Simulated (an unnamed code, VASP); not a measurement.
## Ba2H6Os in two plane-wave programs

Wanted: the spread between two codes on one cell, functional and k mesh. The cell is taken from a series of runs on this material, whose earlier steps may have relaxed, scaled, displaced or heated it; both programs get it as it stands.

Calculated with the unnamed code; plane waves, with VASP 6.6.1 beside it; LDA.

### Step 1. Starting point

The structure is cubic, space group Fm-3m (No. 225). The conventional cell has a = 8.092 Å, b = 8.092 Å, c = 8.092 Å, α = 90.00°, β = 90.00°, γ = 90.00°. Ba has 12 H at 2.88 Å nearest. Nearest to H lie 1 Os at 1.73 Å and 4 H at 2.45 Å and 4 Ba at 2.88 Å. Nearest to Os lie 6 H at 1.73 Å. Farther neighbours are not listed.

### Step 2. VASP: dielectric response, LDA

The response to a field tests empty states and converges slowly with the mesh.

Lines of VASP's logs that name or quote its potential files are left out.

File INCAR:

```
SYSTEM = Ba2H6Os
PREC = Accurate
ENCUT = 520
EDIFF = 1E-08
NELM = 120
ISMEAR = 0
SIGMA = 0.01
LREAL = .FALSE.
ALGO = Normal
GGA = PW92
NBANDS = 26
LASPH = .TRUE.
LORBIT = 11
LWAVE = .FALSE.
LCHARG = .FALSE.
ISIF = 2
LEPSILON = .TRUE.
GGA_COMPAT = .FALSE.
KPAR = 2
```

File POSCAR:

```
Ba2H6Os
1.0
    0.0000000000      4.0462078400      4.0462078400
    4.0462078400      0.0000000000      4.0462078400
    4.0462078400      4.0462078400      0.0000000000
Ba H Os
2 6 1
Direct
    0.7500000000      0.7500000000      0.7500000000
    0.2500000000      0.2500000000      0.2500000000
    0.7859170900      0.7859170900      0.2140829100
    0.2140829100      0.7859170900      0.2140829100
    0.7859170900      0.2140829100      0.2140829100
    0.2140829100      0.2140829100      0.7859170900
    0.7859170900      0.2140829100      0.7859170900
    0.2140829100      0.7859170900      0.7859170900
    0.0000000000      0.0000000000      0.0000000000
```

File KPOINTS:

```
Automatic mesh
0
Gamma
6 6 6
0 0 0
```

Potentials, in the order of the species: Ba_sv, H and Os (LDA family, release 64).

Started as:

```console
$ mpirun -np 2 vasp_std
```

Numbers of over 12 decimals in the logs are rounded to 6 here.

The program printed:

```text
[banner, memory and clock lines left out]
running    2 mpi-ranks, on    1 nodes
 distrk:  each k-point on    1 cores,    2 groups
 distr:  one band on    1 cores,    1 groups

 POSCAR found type information on POSCAR BaH Os
 POSCAR found :  3 types and       9 ions
|                                                                             |
|               ----> ADVICE to this user running VASP <----                  |
|                                                                             |
|     You enforced a specific xc type in the INCAR file but a different       |
|     [... a line on the potential file left out ...]
|     I HOPE YOU KNOW WHAT YOU ARE DOING!                                     |
|                                                                             |

 LDA part: xc-table for (Slater(with rela. corr.)+PW92), standard interpolation
 POSCAR, INCAR and KPOINTS ok, starting setup
 FFT: planning ... GRIDC
 FFT: planning ... GRID_SOFT
 FFT: planning ... GRID
 WAVECAR not read
 entering main loop
       N       E                     dE             d eps       ncg     rms          rms(c)
DAV:   1     0.193302470624E+03    0.19330E+03   -0.14734E+04   832   0.114E+03
DAV:   2    -0.308286278320E+02   -0.22413E+03   -0.20878E+03  1142   0.258E+02
DAV:   3    -0.455539570363E+02   -0.14725E+02   -0.14603E+02  1072   0.670E+01
DAV:   4    -0.461111785584E+02   -0.55722E+00   -0.55623E+00  1344   0.100E+01
DAV:   5    -0.461158533429E+02   -0.46748E-02   -0.46741E-02  1094   0.983E-01    0.245E+01
DAV:   6    -0.438524233439E+02    0.22634E+01   -0.18252E+00  1012   0.600E+00    0.111E+01
DAV:   7    -0.430961293871E+02    0.75629E+00   -0.18166E+00  1014   0.550E+00    0.144E+00
DAV:   8    -0.431058907280E+02   -0.97613E-02   -0.23198E-01  1180   0.200E+00    0.128E+00
DAV:   9    -0.431013502446E+02    0.45405E-02   -0.19066E-02  1024   0.625E-01    0.249E-01
DAV:  10    -0.431010409984E+02    0.30925E-03   -0.26268E-03  1084   0.220E-01    0.888E-02
DAV:  11    -0.431011051836E+02   -0.64185E-04   -0.29567E-04  1014   0.954E-02    0.954E-02
DAV:  12    -0.431011088917E+02   -0.37080E-05   -0.44991E-05  1012   0.291E-02    0.139E-02
DAV:  13    -0.431011096444E+02   -0.75279E-06   -0.50640E-06  1220   0.101E-02    0.260E-03
DAV:  14    -0.431011096868E+02   -0.42371E-07   -0.81327E-07  1126   0.387E-03    0.351E-03
DAV:  15    -0.431011096675E+02    0.19356E-07   -0.97369E-08  1140   0.145E-03    0.121E-03
DAV:  16    -0.431011096664E+02    0.10336E-08   -0.19945E-08   724   0.740E-04
   1 F= -.43101110E+02 E0= -.43101110E+02  d E =-.103638E-68
 Linear response reoptimize wavefunctions to high precision
DAV:   1    -0.431011096663E+02    0.78671E-10   -0.25950E-09   668   0.333E-04
DAV:   2    -0.431011096666E+02   -0.21873E-09   -0.41175E-10   530   0.895E-05
DAV:   3    -0.431011096665E+02    0.99590E-10   -0.15357E-10   530   0.555E-05
 Linear response G [H, r] |phi>, progress :
  Direction:   1
       N       E                     dE             d eps       ncg     rms
RMM:   1    -0.141671929983E+03   -0.14167E+03    0.69355E+02  1971   0.988E+01
RMM:   2    -0.143683927558E+03   -0.20120E+01   -0.31176E+01  1614   0.217E+01
RMM:   3    -0.144842642400E+03   -0.11587E+01   -0.72717E+00  1885   0.692E+00
RMM:   4    -0.144997671874E+03   -0.15503E+00   -0.72721E-01  1886   0.200E+00
RMM:   5    -0.145017785579E+03   -0.20114E-01   -0.68258E-02  1973   0.654E-01
RMM:   6    -0.145021501827E+03   -0.37162E-02   -0.73230E-03  2019   0.210E-01
RMM:   7    -0.145021830541E+03   -0.32871E-03    0.83658E-03  2066   0.782E-02
RMM:   8    -0.145022017186E+03   -0.18664E-03   -0.23546E-03  2069   0.307E-02
RMM:   9    -0.145022056001E+03   -0.38814E-04   -0.50265E-04  2046   0.164E-02
RMM:  10    -0.145022060707E+03   -0.47068E-05   -0.47556E-04  2016   0.120E-02
RMM:  11    -0.145022064606E+03   -0.38988E-05   -0.74944E-04  1987   0.105E-02
RMM:  12    -0.145022065389E+03   -0.78312E-06   -0.22748E-04  1944   0.100E-02
RMM:  13    -0.145022072517E+03   -0.71279E-05   -0.30763E-04  1947   0.992E-03
RMM:  14    -0.145022072066E+03    0.45066E-06   -0.72782E-04  1917   0.982E-03
 Linear response G [H, r] |phi>, progress :
  Direction:   2
       N       E                     dE             d eps       ncg     rms
RMM:   1    -0.140108894891E+03   -0.14011E+03    0.69584E+02  1963   0.978E+01
RMM:   2    -0.142539164354E+03   -0.24303E+01   -0.32583E+01  1602   0.217E+01
RMM:   3    -0.143656204724E+03   -0.11170E+01   -0.75163E+00  1861   0.686E+00
RMM:   4    -0.143814412841E+03   -0.15821E+00   -0.82455E-01  1888   0.205E+00
RMM:   5    -0.143832619693E+03   -0.18207E-01   -0.95945E-02  1956   0.679E-01
RMM:   6    -0.143834941797E+03   -0.23221E-02   -0.11914E-02  1991   0.218E-01
RMM:   7    -0.143835158927E+03   -0.21713E-03    0.91346E-03  2038   0.820E-02
[...]
RMM:   5    -0.149149459721E+03   -0.16305E-01   -0.92027E-02  1899   0.617E-01
RMM:   6    -0.149150693791E+03   -0.12341E-02    0.15245E-02  1944   0.195E-01
RMM:   7    -0.149150969654E+03   -0.27586E-03    0.40906E-02  1999   0.714E-02
RMM:   8    -0.149150950993E+03    0.18661E-04   -0.15903E-02  2014   0.290E-02
RMM:   9    -0.149150940807E+03    0.10186E-04    0.54394E-04  2017   0.146E-02
RMM:  10    -0.149150949405E+03   -0.85974E-05   -0.16228E-03  1967   0.105E-02
[...]
change of polarisation eV/A/(eV/A) component  2 :    -0.190     3.159     0.206
 dielectric tensor                  component  2 :    -0.260     5.315     0.282
 Linear response to external field (no local field effect), progress :
  Direction:   3
       N       E                     dE             d eps       ncg     rms          rms(c)
RMM:   1    -0.154688835197E+01   -0.15469E+01   -0.50245E+00  1783   0.551E+00
RMM:   2    -0.160219902453E+01   -0.55311E-01   -0.17652E-01  1736   0.130E+00
RMM:   3    -0.160947435082E+01   -0.72753E-02   -0.22211E-02  1867   0.340E-01
RMM:   4    -0.161016257017E+01   -0.68822E-03   -0.20040E-03  1931   0.916E-02
RMM:   5    -0.161022814807E+01   -0.65578E-04   -0.18543E-04  1938   0.288E-02
RMM:   6    -0.161023598527E+01   -0.78372E-05   -0.24014E-05  1930   0.997E-03
RMM:   7    -0.161023696992E+01   -0.98466E-06   -0.12326E-05  1954   0.393E-03
RMM:   8    -0.161023711121E+01   -0.14129E-06   -0.12937E-05  1927   0.174E-03
RMM:   9    -0.161023715344E+01   -0.42229E-07   -0.10146E-05  1864   0.109E-03
RMM:  10    -0.161023713831E+01    0.15134E-07   -0.34628E-06  1733   0.871E-04
RMM:  11    -0.161023715677E+01   -0.18468E-07   -0.26445E-06  1620   0.820E-04
RMM:  12    -0.161023714843E+01    0.83480E-08   -0.38982E-06  1554   0.793E-04
RMM:  13    -0.161023715381E+01   -0.53843E-08    0.15573E-06  1506   0.789E-04
RMM:  14    -0.161023715185E+01    0.19555E-08   -0.39574E-06  1485   0.787E-04
 change of polarisation eV/A/(eV/A) component  3 :    -0.134     0.206     3.220
 dielectric tensor                  component  3 :    -0.183     0.282     5.399
 Linear response to external field, progress :
  Direction:   1
       N       E                     dE             d eps       ncg     rms          rms(c)
RMM:   1    -0.151018877051E+01   -0.15102E+01   -0.49953E+00  3436   0.538E+00
RMM:   2    -0.158601441786E+01   -0.75826E-01   -0.18250E-01  3246   0.129E+00    0.174E+00
RMM:   3    -0.138203321470E+01    0.20398E+00   -0.30297E-01  2868   0.205E+00    0.886E-01
RMM:   4    -0.138171103032E+01    0.32218E-03   -0.24589E-01  2970   0.171E+00    0.334E-01
RMM:   5    -0.140704106764E+01   -0.25330E-01   -0.19298E-02  3058   0.507E-01    0.738E-02
RMM:   6    -0.140909921437E+01   -0.20581E-02   -0.37225E-03  3261   0.192E-01    0.349E-02
RMM:   7    -0.141055074543E+01   -0.14515E-02   -0.61547E-04  3318   0.665E-02    0.976E-03
RMM:   8    -0.141086929416E+01   -0.31855E-03   -0.62223E-05  3671   0.208E-02    0.638E-03
RMM:   9    -0.141092284242E+01   -0.53548E-04   -0.79213E-05  3510   0.854E-03    0.253E-03
RMM:  10    -0.141090950701E+01    0.13335E-04   -0.55839E-05  3338   0.576E-03    0.109E-03
RMM:  11    -0.141090162719E+01    0.78798E-05   -0.15878E-05  3578   0.272E-03    0.200E-04
RMM:  12    -0.141090222243E+01   -0.59524E-06   -0.19658E-05  3763   0.136E-03    0.951E-05
RMM:  13    -0.141090354503E+01   -0.13226E-05   -0.17036E-05  3743   0.880E-04    0.769E-05
RMM:  14    -0.141090295914E+01    0.58588E-06   -0.21078E-05  3457   0.777E-04    0.940E-06
 change of polarisation eV/A/(eV/A) component  1 :     2.635    -0.120    -0.049
 dielectric tensor                  component  1 :     4.599    -0.164    -0.066
 Linear response to external field, progress :
  Direction:   2
       N       E                     dE             d eps       ncg     rms          rms(c)
RMM:   1    -0.151018474680E+01   -0.15102E+01   -0.49952E+00  3436   0.538E+00
RMM:   2    -0.158600464146E+01   -0.75820E-01   -0.18249E-01  3244   0.129E+00    0.174E+00
RMM:   3    -0.138216452585E+01    0.20384E+00   -0.30426E-01  2868   0.205E+00    0.886E-01
RMM:   4    -0.138206576501E+01    0.98761E-04   -0.24949E-01  2971   0.171E+00    0.334E-01
RMM:   5    -0.140701853440E+01   -0.24953E-01   -0.19093E-02  3053   0.507E-01    0.739E-02
RMM:   6    -0.140910150644E+01   -0.20830E-02   -0.38233E-03  3253   0.193E-01    0.349E-02
RMM:   7    -0.141053794521E+01   -0.14364E-02   -0.45687E-04  3305   0.670E-02    0.922E-03
RMM:   8    -0.141088449251E+01   -0.34655E-03   -0.20204E-05  3645   0.214E-02    0.593E-03
RMM:   9    -0.141090318388E+01   -0.18691E-04    0.23120E-05  3448   0.941E-03    0.235E-03
RMM:  10    -0.141089590147E+01    0.72824E-05    0.19449E-05  3432   0.547E-03    0.115E-03
RMM:  11    -0.141089367713E+01    0.22243E-05    0.30739E-05  3548   0.282E-03    0.287E-04
RMM:  12    -0.141089067986E+01    0.29973E-05    0.28474E-05  3709   0.145E-03    0.104E-04
RMM:  13    -0.141089170373E+01   -0.10239E-05    0.22879E-05  3772   0.907E-04    0.872E-05
RMM:  14    -0.141089084123E+01    0.86251E-06    0.25455E-05  3470   0.793E-04    0.106E-05
RMM:  15    -0.141089043203E+01    0.40920E-06    0.24756E-05  3289   0.721E-04    0.943E-06
 change of polarisation eV/A/(eV/A) component  2 :    -0.061     2.635     0.053
 dielectric tensor                  component  2 :    -0.084     4.599     0.072
 Linear response to external field, progress :
  Direction:   3
       N       E                     dE             d eps       ncg     rms          rms(c)
RMM:   1    -0.151014676834E+01   -0.15101E+01   -0.49949E+00  3415   0.538E+00
RMM:   2    -0.158602092076E+01   -0.75874E-01   -0.18248E-01  3207   0.128E+00    0.174E+00
RMM:   3    -0.138209019374E+01    0.20393E+00   -0.30408E-01  2846   0.205E+00    0.886E-01
RMM:   4    -0.138192124872E+01    0.16895E-03   -0.24765E-01  2948   0.170E+00    0.334E-01
RMM:   5    -0.140701554646E+01   -0.25094E-01   -0.19105E-02  3045   0.505E-01    0.734E-02
RMM:   6    -0.140909436273E+01   -0.20788E-02   -0.36221E-03  3239   0.191E-01    0.350E-02
RMM:   7    -0.141056156410E+01   -0.14672E-02   -0.53433E-04  3284   0.661E-02    0.906E-03
RMM:   8    -0.141088546780E+01   -0.32390E-03   -0.30470E-05  3608   0.206E-02    0.586E-03
RMM:   9    -0.141090494948E+01   -0.19482E-04   -0.20473E-05  3436   0.921E-03    0.230E-03
RMM:  10    -0.141089535100E+01    0.95985E-05   -0.63578E-06  3428   0.533E-03    0.114E-03
RMM:  11    -0.141089323420E+01    0.21168E-05    0.13200E-05  3528   0.277E-03    0.274E-04
RMM:  12    -0.141088977750E+01    0.34567E-05    0.67059E-06  3673   0.141E-03    0.104E-04
RMM:  13    -0.141089078567E+01   -0.10082E-05    0.14280E-05  3715   0.902E-04    0.877E-05
RMM:  14    -0.141089007134E+01    0.71433E-06    0.25183E-05  3442   0.786E-04    0.992E-06
 change of polarisation eV/A/(eV/A) component  3 :     0.031    -0.002     2.635
 dielectric tensor                  component  3 :     0.043    -0.003     4.599
 Born effective charges drift removed
```

Parts of OUTCAR (step 2):

```text
ion  position               nearest neighbor table
   1  0.750  0.750  0.750-   9 3.50   9 3.50   9 3.50   9 3.50   2 4.05   2 4.05   2 4.05   2 4.05
                             2 4.05   2 4.05
   2  0.250  0.250  0.250-   9 3.50   9 3.50   9 3.50   9 3.50   1 4.05   1 4.05   1 4.05   1 4.05
                             1 4.05   1 4.05
   3  0.786  0.786  0.214-   9 1.73
   4  0.214  0.786  0.214-   9 1.73
   5  0.786  0.214  0.214-   9 1.73
   6  0.214  0.214  0.786-   9 1.73
   7  0.786  0.214  0.786-   9 1.73
   8  0.214  0.786  0.786-   9 1.73
   9  0.000  0.000  0.000-   3 1.73   4 1.73   5 1.73   6 1.73   7 1.73   8 1.73   1 3.50   1 3.50
                             1 3.50   2 3.50   2 3.50   2 3.50   2 3.50   1 3.50

  LATTYP: Found a face centered cubic cell.
 ALAT       =     8.0924156800

 Subroutine GETGRP returns: Found 48 space group operations
 (whereof 48 operations were pure point group operations)

The static configuration has the point symmetry O_h .

 Found     16 irreducible k-points:

   k-points           NKPTS =     16   k-points in BZ     NKDIM =     16   number of bands    NBANDS=     26

   dimension x,y,z NGX =    48 NGY =   48 NGZ =   48
   dimension x,y,z NGXF=    96 NGYF=   96 NGZF=   96

   ENCUT  =  520.0 eV  38.22 Ry    6.18 a.u.  10.64 10.64 10.64*2*pi/ulx,y,z

   NELECT =      34.0000    total number of electrons

 k-points in reciprocal lattice and weights: Automatic mesh
   0.00000000  0.00000000  0.00000000       0.005
   0.16666667  0.00000000  0.00000000       0.037
   0.33333333  0.00000000  0.00000000       0.037
   0.50000000  0.00000000  0.00000000       0.019
   0.16666667  0.16666667  0.00000000       0.028
   0.33333333  0.16666667  0.00000000       0.111
   0.50000000  0.16666667  0.00000000       0.111
  -0.33333333  0.16666667  0.00000000       0.111
  -0.16666667  0.16666667  0.00000000       0.056
[...]
-0.33333333  0.33333333  0.16666667       0.111
  -0.33333333  0.50000000  0.16666667       0.056

 average (electrostatic) potential at core
       1 -36.9207       2 -36.9207       3 -33.5584       4 -33.5584       5 -33.5584
       6 -33.5584       7 -33.5584       8 -33.5584       9 -49.1992

  Total       -2.2672653     -2.2672653     -2.2672653      0.0000000      0.0000000     -0.0000000
  in kB      -27.4181636    -27.4181636    -27.4181636      0.0000000      0.0000000     -0.0000000
  external PRESSURE =     -27.4181636 kB  Pullay stress =       0.0000000 kB

  energy-cutoff  :      520.00
  volume of cell :      132.49
      direct lattice vectors                 reciprocal lattice vectors
     0.000000000  4.046207840  4.046207840    -0.123572495  0.123572495  0.123572495
     4.046207840  0.000000000  4.046207840     0.123572495 -0.123572495  0.123572495
     4.046207840  4.046207840  0.000000000     0.123572495  0.123572495 -0.123572495

 POSITION                                       TOTAL-FORCE (eV/Angst)
 -----------------------------------------------------------------------------------
      6.06931      6.06931      6.06931        -0.000000     -0.000000     -0.000000
      2.02310      2.02310      2.02310         0.000000      0.000000      0.000000
      4.04621      4.04621      6.35997         0.000000     -0.000000      0.011652
      4.04621      1.73245      4.04621         0.000000     -0.011652     -0.000000
      1.73245      4.04621      4.04621        -0.011652     -0.000000     -0.000000
      4.04621      4.04621      1.73245         0.000000     -0.000000     -0.011652
      4.04621      6.35997      4.04621         0.000000      0.011652     -0.000000
      6.35997      4.04621      4.04621         0.011652     -0.000000     -0.000000
      0.00000      0.00000      0.00000        -0.000000      0.000000      0.000000
 -----------------------------------------------------------------------------------
    total drift:                               -0.000000     -0.000000     -0.000000

 MACROSCOPIC STATIC DIELECTRIC TENSOR (including local field effects in DFT)
 ------------------------------------------------------
           4.599079    -0.000000     0.000000
           0.000000     4.599079     0.000000
           0.000000     0.000000     4.599079
 ------------------------------------------------------

 PIEZOELECTRIC TENSOR (including local field effects)  for field in x, y, z        (C/m^2)
          XX          YY          ZZ          XY          YZ          ZX
  --------------------------------------------------------------------------------
  x     0.00000     0.00000     0.00000     0.00000     0.00000     0.00000
  y     0.00000     0.00000     0.00000     0.00000     0.00000     0.00000
  z     0.00000     0.00000     0.00000     0.00000     0.00000     0.00000

 BORN EFFECTIVE CHARGES (including local field effects) (in |e|, cummulative output)
 ---------------------------------------------------------------------------------
 ion    1
    1     2.42775     0.00000    -0.00000
    2     0.00000     2.42775     0.00000
    3    -0.00000     0.00000     2.42775
 ion    2
    1     2.42775     0.00000     0.00000
    2     0.00000     2.42775    -0.00000
    3    -0.00000    -0.00000     2.42775
 ion    3
    1     0.01330    -0.00000     0.00000
    2    -0.00000     0.01330     0.00000
    3     0.00000     0.00000    -0.93338
 ion    4
    1     0.01330     0.00000     0.00000
    2     0.00000    -0.93338     0.00000
    3     0.00000     0.00000     0.01330
 ion    5
    1    -0.93338     0.00000     0.00000
    2     0.00000     0.01330    -0.00000
    3     0.00000     0.00000     0.01330
 ion    6
    1     0.01330    -0.00000     0.00000
    2    -0.00000     0.01330     0.00000
    3     0.00000     0.00000    -0.93338
 ion    7
    1     0.01330     0.00000     0.00000
    2     0.00000    -0.93338     0.00000
    3     0.00000     0.00000     0.01330
 ion    8
    1    -0.93338     0.00000     0.00000
    2     0.00000     0.01330    -0.00000
    3     0.00000    -0.00000     0.01330
 ion    9
    1    -3.04192     0.00000     0.00000
    2     0.00000    -3.04192     0.00000
    3     0.00000     0.00000    -3.04192
```

The dielectric response converges more slowly with the mesh than energies do, so tensor and charges may still move on a finer one. Harder data sets than Ba_sv exist (the GW ones), and pressures, volumes and forces can shift noticeably with them.

(Part 1 of 2 ends here.)

[Lines on the potential files, build, host, timing and source positions are cut from VASP's logs without a mark.]

[Logs are printed without paths, hosts, clocks, repeated set-up lines and the standing remarks that a program may print on its own settings, such as how far it seeks lower states.]

[Hosts, paths, dates, database ids (printed as entryN), source tags and the programs' standing remarks are cut or masked in the printed files.]

[VASP runs that did not converge can be left out without a line of their own.]
